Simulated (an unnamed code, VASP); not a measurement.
# Cross-check of BeCo between VASP and the unnamed code

One calculation is typed for both programs; each brings its own data sets. How far apart do they land? The two relaxations start from unlike cells of this crystal (the structure described is the unnamed code's start), so only their ends are compared.

Calculated with the unnamed code; plane waves, with VASP 6.6.1 beside it; BLYP.

## Step 1: The structure

Symmetry: Pm-3m, No. 221, cubic system. Conventional cell: a = 2.606 Å, b = 2.606 Å, c = 2.606 Å, α = 90.00°, β = 90.00°, γ = 90.00°. Nearest to Be lie 8 Co at 2.26 Å. Co has 8 Be at 2.26 Å nearest. Farther neighbours are not listed.

## Step 2: unnamed code: relaxation of cell and atoms, BLYP

The unnamed code runs on its default PAW (the set named soft_2) files.

The relaxed volume is the usual yardstick between codes: in a stiff, nearly cubic crystal its relative difference is about their pressure difference at one cell divided by the bulk modulus.

Contents of input.yaml:

```yaml
crystal:
  lattice:
    - [2.606, 0.0, 0.0]
    - [0.0, 2.606, 0.0]
    - [0.0, 0.0, 2.606]
  atoms:
    - { symbol: Be, position: [0.0, 0.0, 0.0] }
    - { symbol: Co, position: [0.5, 0.5, 0.5], spin: 3.0 }
kpoints:
  mp_grid: { grid: [14, 14, 14] }
hamiltonian:
  xc: blyp
scf:
  occupations: { method: gaussian, width: 0.1 }
output:
  forces: true
  stress: true
  eigenvalues: true
  populations: true
magnetization:
  spin_polarized: true
relax:
  adjacent_minimum: "off"
  f_tol: 0.005
  max_steps: 60
  cell: { stress_tol: 0.03 }
```

The run is started by

```console
> dft run input.yaml --threads 4 --pin off --max-ram 8192MiB --backend cpu --events-out ev --progress --plain --runs-dir out
```

Numbers of over 12 decimals in the logs are rounded to 6 here.

The log of the run:

```text
Engine: dft, aarch64-unknown-linux-gnu
Pseudopotentials: kind: paw
Pseudopotential: Be, paw, valence charge 2, recommended cutoff 420 eV (normal), Be.paw
Pseudopotential: Co, paw, valence charge 17, recommended cutoff 420 eV (normal), Co.paw
Functional definition: BLYP
  parameter beta = 0.0042
  parameter a = 0.04918
  parameter b = 0.132
  parameter c = 0.2533
  parameter d = 0.349
  exchange = b88_x(beta = beta)
  correlation = lyp_c(a = a, b = b, c = c, d = d)
Crystal: 2 atoms, lattice volume = 17.698 Å³
Basis set: ecut = 420 eV, 341 PW (Γ), exchange–correlation on 36×36×36 points (8 copies of the dense FFT grid, shifted against one another)
Bands: 15, of which v1, the nominal top of the filled ones, is band 10 counted from 1 (9 counted from 0)
Symmetry: 48 space group operations
Space group: Pm-3m (ITA 221), of the structure as read, at distance tolerance 2.6e-5 Å
Magnetic group: BNS 221.92 (UNI 1594), of the structure as read, at distance tolerance 2.6e-5 Å
k-points: 120 of 2744
Non-local potential: Be, projectors of the file, l = 0: 2, l = 1: 2, l = 2: 1
Non-local potential: Co, projectors of the file, l = 0: 3, l = 1: 2, l = 2: 3, l = 3: 1
PAW form: soft (Blöchl's): semilocal exchange-correlation on the pseudo side does not see the compensation charge
PAW frozen core: Be, regenerated for the run's functional, and the local potential with it (the file was generated under x = pbe(κ = 0.804, μ = 0.219515), c = pbe(β = 0.066725))
PAW frozen core: Co, regenerated for the run's functional, and the local potential with it (the file was generated under x = pbe(κ = 0.804, μ = 0.219515), c = pbe(β = 0.066725))
PAW one-centre angular grid: Be, 110 points (default); XC on 64 Gauss nodes
PAW one-centre angular grid: Co, 590 points (default); XC on 64 Gauss nodes
Initial density: superposition of atomic densities (chi_scale 0.1, normalization cell)
Starting moments: Σ|m| = 3 μB on 1 of 2 sites
Initial wavefunctions: pseudopotential atomic-orbital guess
Functional: x = b88, c = lyp
SCF iter   1: F=—  HF=-5226.518843 eV  |F-HF|=—  |Δ(HF+E_count)|=         —  Δρ=1.34e-1 (↑1.34e-1 ↓3.51e-2)  dr2=2.96e0  dr2_m=6.17e-1  M=2.032 μB ∫|m|=2.303 μB  β_m=0.30  ethr=3.10e-3  ⟨swp⟩=4.9  Hψ=17763  notcnv=0
Mixer restart at iter 1: flushing history
preconditioner: auto → none  [metal: Δε(μ)=0.008 eV  Ē_g=11.453 eV  σ=0.100 eV  W_gap=0.05  n_scr=6 (ndim 8)  ℏωp=29.3 eV  f_vac=0.000  D(μ)=1.56/eV (n_scr^D=18)  sad-step TF]
SCF iter   2: F=—  HF=-5225.705756 eV  |F-HF|=—  |Δ(HF+E_count)|=   8.13e-1  Δρ=6.67e-2 (↑6.67e-2 ↓5.46e-2)  dr2=1.12e-1  dr2_m=5.83e-1  M=1.856 μB ∫|m|=2.135 μB  β_m=0.40  ethr=3.10e-3  ⟨swp⟩=2.4  Hψ=8069  notcnv=0  defer=233
SCF iter   3: F=—  HF=-5227.187831 eV  |F-HF|=—  |Δ(HF+E_count)|=         —  Δρ=2.17e-1 (↑2.17e-1 ↓1.65e-1)  dr2=4.02e-1  dr2_m=5.89e0  M=0.670 μB ∫|m|=0.803 μB  β_m=1.00  ethr=5.91e-4  ⟨swp⟩=2.1  Hψ=6540  notcnv=0  defer=232
Mixer restart at iter 3: flushing history
SCF iter   4: F=—  HF=-5229.090897 eV  |F-HF|=—  |Δ(HF+E_count)|=    1.90e0  Δρ=2.13e-1 (↑1.40e-1 ↓2.13e-1)  dr2=1.43e1  dr2_m=2.30e-1  M=0.389 μB ∫|m|=0.486 μB  β_m=0.40  ethr=2.63e-4  ⟨swp⟩=3.6  Hψ=9320  notcnv=0  defer=232
SCF iter   5: F=—  HF=-5230.186416 eV  |F-HF|=—  |Δ(HF+E_count)|=    1.10e0  Δρ=1.81e-1 (↑1.81e-1 ↓1.43e-1)  dr2=1.07e1  dr2_m=5.93e-2  M=0.473 μB ∫|m|=0.549 μB  β_m=0.31  ethr=2.63e-4  ⟨swp⟩=3.6  Hψ=12301  notcnv=0  defer=263
SCF iter   6: F=—  HF=-5227.689305 eV  |F-HF|=—  |Δ(HF+E_count)|=    2.50e0  Δρ=2.63e-2 (↑1.98e-2 ↓2.63e-2)  dr2=3.38e-2  dr2_m=8.20e-2  M=0.402 μB ∫|m|=0.489 μB  β_m=0.65  ethr=2.63e-4  ⟨swp⟩=3.2  Hψ=10665  notcnv=0  defer=269
SCF iter   7: F=—  HF=-5227.763403 eV  |F-HF|=—  |Δ(HF+E_count)|=   7.41e-2  Δρ=1.14e-2 (↑1.14e-2 ↓9.20e-3)  dr2=2.92e-2  dr2_m=4.43e-4  M=0.336 μB ∫|m|=0.398 μB  β_m=0.54  ethr=1.78e-4  ⟨swp⟩=2.0  Hψ=8656  notcnv=0  defer=263
SCF iter   8: F=—  HF=-5227.740293 eV  |F-HF|=—  |Δ(HF+E_count)|=   2.31e-2  Δρ=2.19e-3 (↑1.47e-3 ↓2.19e-3)  dr2=8.68e-4  dr2_m=2.04e-4  M=0.350 μB ∫|m|=0.414 μB  β_m=0.77  ethr=1.54e-4  ⟨swp⟩=2.8  Hψ=6776  notcnv=0  defer=263
SCF iter   9: F=—  HF=-5227.739203 eV  |F-HF|=—  |Δ(HF+E_count)|=   1.09e-3  Δρ=1.06e-3 (↑1.88e-4 ↓1.06e-3)  dr2=9.47e-5  dr2_m=5.95e-5  M=0.348 μB ∫|m|=0.408 μB  β_m=0.86  ethr=4.57e-6  ⟨swp⟩=2.0  Hψ=6015  notcnv=0  defer=263
SCF iter  10: F=—  HF=-5227.739224 eV  |F-HF|=—  |Δ(HF+E_count)|=   2.13e-5  Δρ=2.20e-4 (↑2.16e-4 ↓2.20e-4)  dr2=2.36e-5  dr2_m=4.35e-8  M=0.347 μB ∫|m|=0.405 μB  β_m=0.93  ethr=4.99e-7  ⟨swp⟩=2.2  Hψ=5424  notcnv=0  defer=263
SCF iter  11: F=—  HF=-5227.739224 eV  |F-HF|=—  |Δ(HF+E_count)|=   1.64e-7  Δρ=4.55e-5 (↑4.55e-5 ↓1.70e-5)  dr2=3.59e-7  dr2_m=3.47e-8  M=0.347 μB ∫|m|=0.405 μB  β_m=0.94  ethr=1.24e-7  ⟨swp⟩=1.9  Hψ=4349  notcnv=0  defer=263
[...]
SCF iter   8: F=—  HF=-5227.740664 eV  |F-HF|=—  |Δ(HF+E_count)|=   5.30e-9  Δρ=4.12e-7 (↑2.81e-7 ↓4.12e-7)  dr2=2.49e-11  dr2_m=1.37e-12  M=0.351 μB ∫|m|=0.411 μB  β_m=0.94  ethr=5.28e-12  ⟨swp⟩=1.8  Hψ=4830  notcnv=0
SCF iter   9: F=-5227.740665 eV  HF=-5227.740665 eV  |F-HF|=3.64e-12  |Δ(HF+E_count)|=   2.40e-7  Δρ=8.48e-8 (↑8.48e-8 ↓8.33e-8)  dr2=2.98e-12  dr2_m=9.64e-15  M=0.351 μB ∫|m|=0.411 μB  ethr=1.00e-12  ⟨swp⟩=3.4  Hψ=13787  notcnv=0
SCF 4 converged in 9 iterations: F = -5227.740665 eV  dr2 = 2.98e-12
relax step   4: F+E_penalty+E_count = -5227.74066452 eV  Δ(F+E_penalty+E_count) = -1.840e-4 eV  max|allowed force component| = 1.683e-29 eV/Å  Δτ_max = 0.0000 Å  P = +0.047 GPa  Ω = 17.903 Å³  stress off target by 4.68e-2 GPa  SCF on the basis re-selected at this cell (its energy is not comparable with the rows above)  (9 SCF iters)
[...]
relax step   5: F+E_penalty+E_count = -5227.74066141 eV  Δ(F+E_penalty+E_count) = +3.107e-6 eV  max|allowed force component| = 3.320e-29 eV/Å  Δτ_max = 0.0000 Å  P = +0.000 GPa  Ω = 17.907 Å³  energy of the carried Pulay correction = -3.764e-6 eV  (6 SCF iters, dr2 threshold 5.49e-9 eV, accepted)
[...]
relax step   6: F+E_penalty+E_count = -5227.74067641 eV  Δ(F+E_penalty+E_count) = -1.500e-5 eV  max|allowed force component| = 7.560e-29 eV/Å  Δτ_max = 0.0000 Å  P = +0.001 GPa  Ω = 17.907 Å³  stress off target by 8.72e-4 GPa  SCF on the basis re-selected at this cell (its energy is not comparable with the rows above)  (8 SCF iters)
basis re-selected at this cell: Δ(F+E_penalty+E_count) = -1.500e-5 eV, ΔP = +0.000 GPa vs the last step (what re-selecting the basis moved, of the pressure what is left beyond the Pulay correction that the steps carried, after the strain that the cell walked since its last selection, with what the two solves' SCF thresholds leave and, on support functions, any second-order correction that the steps lacked; it is no m [...]
SCF converged after 8 iterations
Magnetization: 0.3509 μB (9.6754 up, 9.3246 down)
Absolute magnetization: 0.4114 μB (∫|ρ↑−ρ↓|, with the PAW one-centre terms)
Spin contamination: 0.0023 ħ² per cell (⟨S²⟩ above its minimum at these occupations)
Per-site moments (μB) at R_I (Å): [(-0.018468, 0.934615), (0.373460, 0.934615)]
Free energy (F): -5227.740676 eV
Harris-Foulkes:  -5227.740676 eV  (|F-HF|=9.09e-13)
Internal energy: -5227.731538 eV  (E = F + TS)
E sigma→0 (E₀):  -5227.736107 eV
Entropy (-TS):   -0.009138 eV (-4.569 meV/atom)
Fermi energy:    14.659198 eV
--- Per-component energies (eV) ---
  E_band       = -280.739831
  E_kinetic    = 477.864537
  E_local      = -3421.493158  (includes V_loc(G=0)·N_el)
  E_nonlocal   = 458.192128
  E_hartree    = 1460.108882
  E_xc         = -177.141084
  E_vxc        = -223.311416  (∫ρ·V_xc dr)
  E_paw        = -1587.411299  (= ΣΔE_a)
  E_vpaw       = -492.209717  (= ΣTr[D̂ρ^β])
  E_aug_tail   = 0.000104  (compensation charges beyond the density's cutoff)
  E_ewald      = -2437.858663
  E_core_change = 0.007015  (= ΣΔE_core)
  E_smearing   = -0.009138  (= −TS)
  E_closure    = -0.000000  (closes the sum)
  Σ components = -5227.740676   (vs F -5227.740676, Δ=0.00e0)
--- Forces (eV/Å), atoms counted from 1 ---
  atom   1  Be     0.00000000     0.00000000     0.00000000
  atom   2  Co    -0.00000000     0.00000000     0.00000000
  max |Σ_I F_I| component: 1.52e-28 eV/Å
--- Stress (GPa, compression-positive) ---
        0.000872       0.000000       0.000000
       -0.000000       0.000872      -0.000000
        0.000000      -0.000000       0.000872
  P = ⅓ Tr σ = 0.0009 GPa (0.009 kbar)
--- Band table (eV; the first three rows and the last of 240) ---
  k-point 0 ↑: bands = [... 6 lower, 11.9957, 14.4058, 14.4058, 14.4058, 22.1941, 22.1941, 22.1941, 29.9532, ... 1 higher]
  k-point 1 ↑: bands = [... 6 lower, 12.0174, 14.3358, 14.3358, 14.4106, 21.6328, 22.3619, 22.3619, 29.9632, ... 1 higher]
  k-point 2 ↑: bands = [... 6 lower, 12.0786, 14.1492, 14.1492, 14.4236, 20.3590, 22.8413, 22.8413, 29.9929, ... 1 higher]
  k-point 119 ↓: bands = [... 6 lower, 11.0272, 15.5461, 15.5461, 21.3962, 21.3962, 21.3962, 21.9740, 21.9740, ... 1 higher]
--- Relaxed structure (4 steps of the walk, 4 accepted, 2 SCFs on fresh bases) ---
  F+E_penalty+E_count = -5227.74067641 eV   max|allowed force component| = 7.560e-29 eV/Å   (the final SCF, on the basis selected at the relaxed cell)
  cell:  # Å, volume = 17.9075 Å³
    - [2.616244, 0, 0]
    - [0, 2.616244, 0]
    - [0, 0, 2.616244]
  atoms:
    - { symbol: Be, position: [0, 0, 0] }
    - { symbol: Co, position: [0.500000, 0.500000, 0.500000] }
--- Löwdin populations: 2 sites ---
  site symbol       q [e]    m [muB]
     0     Be      1.0191    -0.0051
     1     Co     17.2477     0.3789
  spilling = 0.038592 (of n_electrons = 19.000000)
```

Wall time 10 s (4 threads of Arm Neoverse V1, shared host); peak memory 0.36 GiB.

In the SCF lines HF is the Harris–Foulkes energy and dr2 the Hartree energy of the density residual, in eV; the loop may stop once dr2 is under the threshold and the program's other checks hold. Hψ counts applications of the Hamiltonian.

[end of part 1 of 2]

[Lines on the potential files, build, host, timing and source positions are cut from VASP's logs without a mark.]

[Logs are printed without paths, hosts, clocks, repeated set-up lines and the standing remarks that a program may print on its own settings, such as how far it seeks lower states.]

[Hosts, paths, dates, database ids (printed as entryN), source tags and the programs' standing remarks are cut or masked in the printed files.]

[VASP runs that did not converge can be left out without a line of their own.]
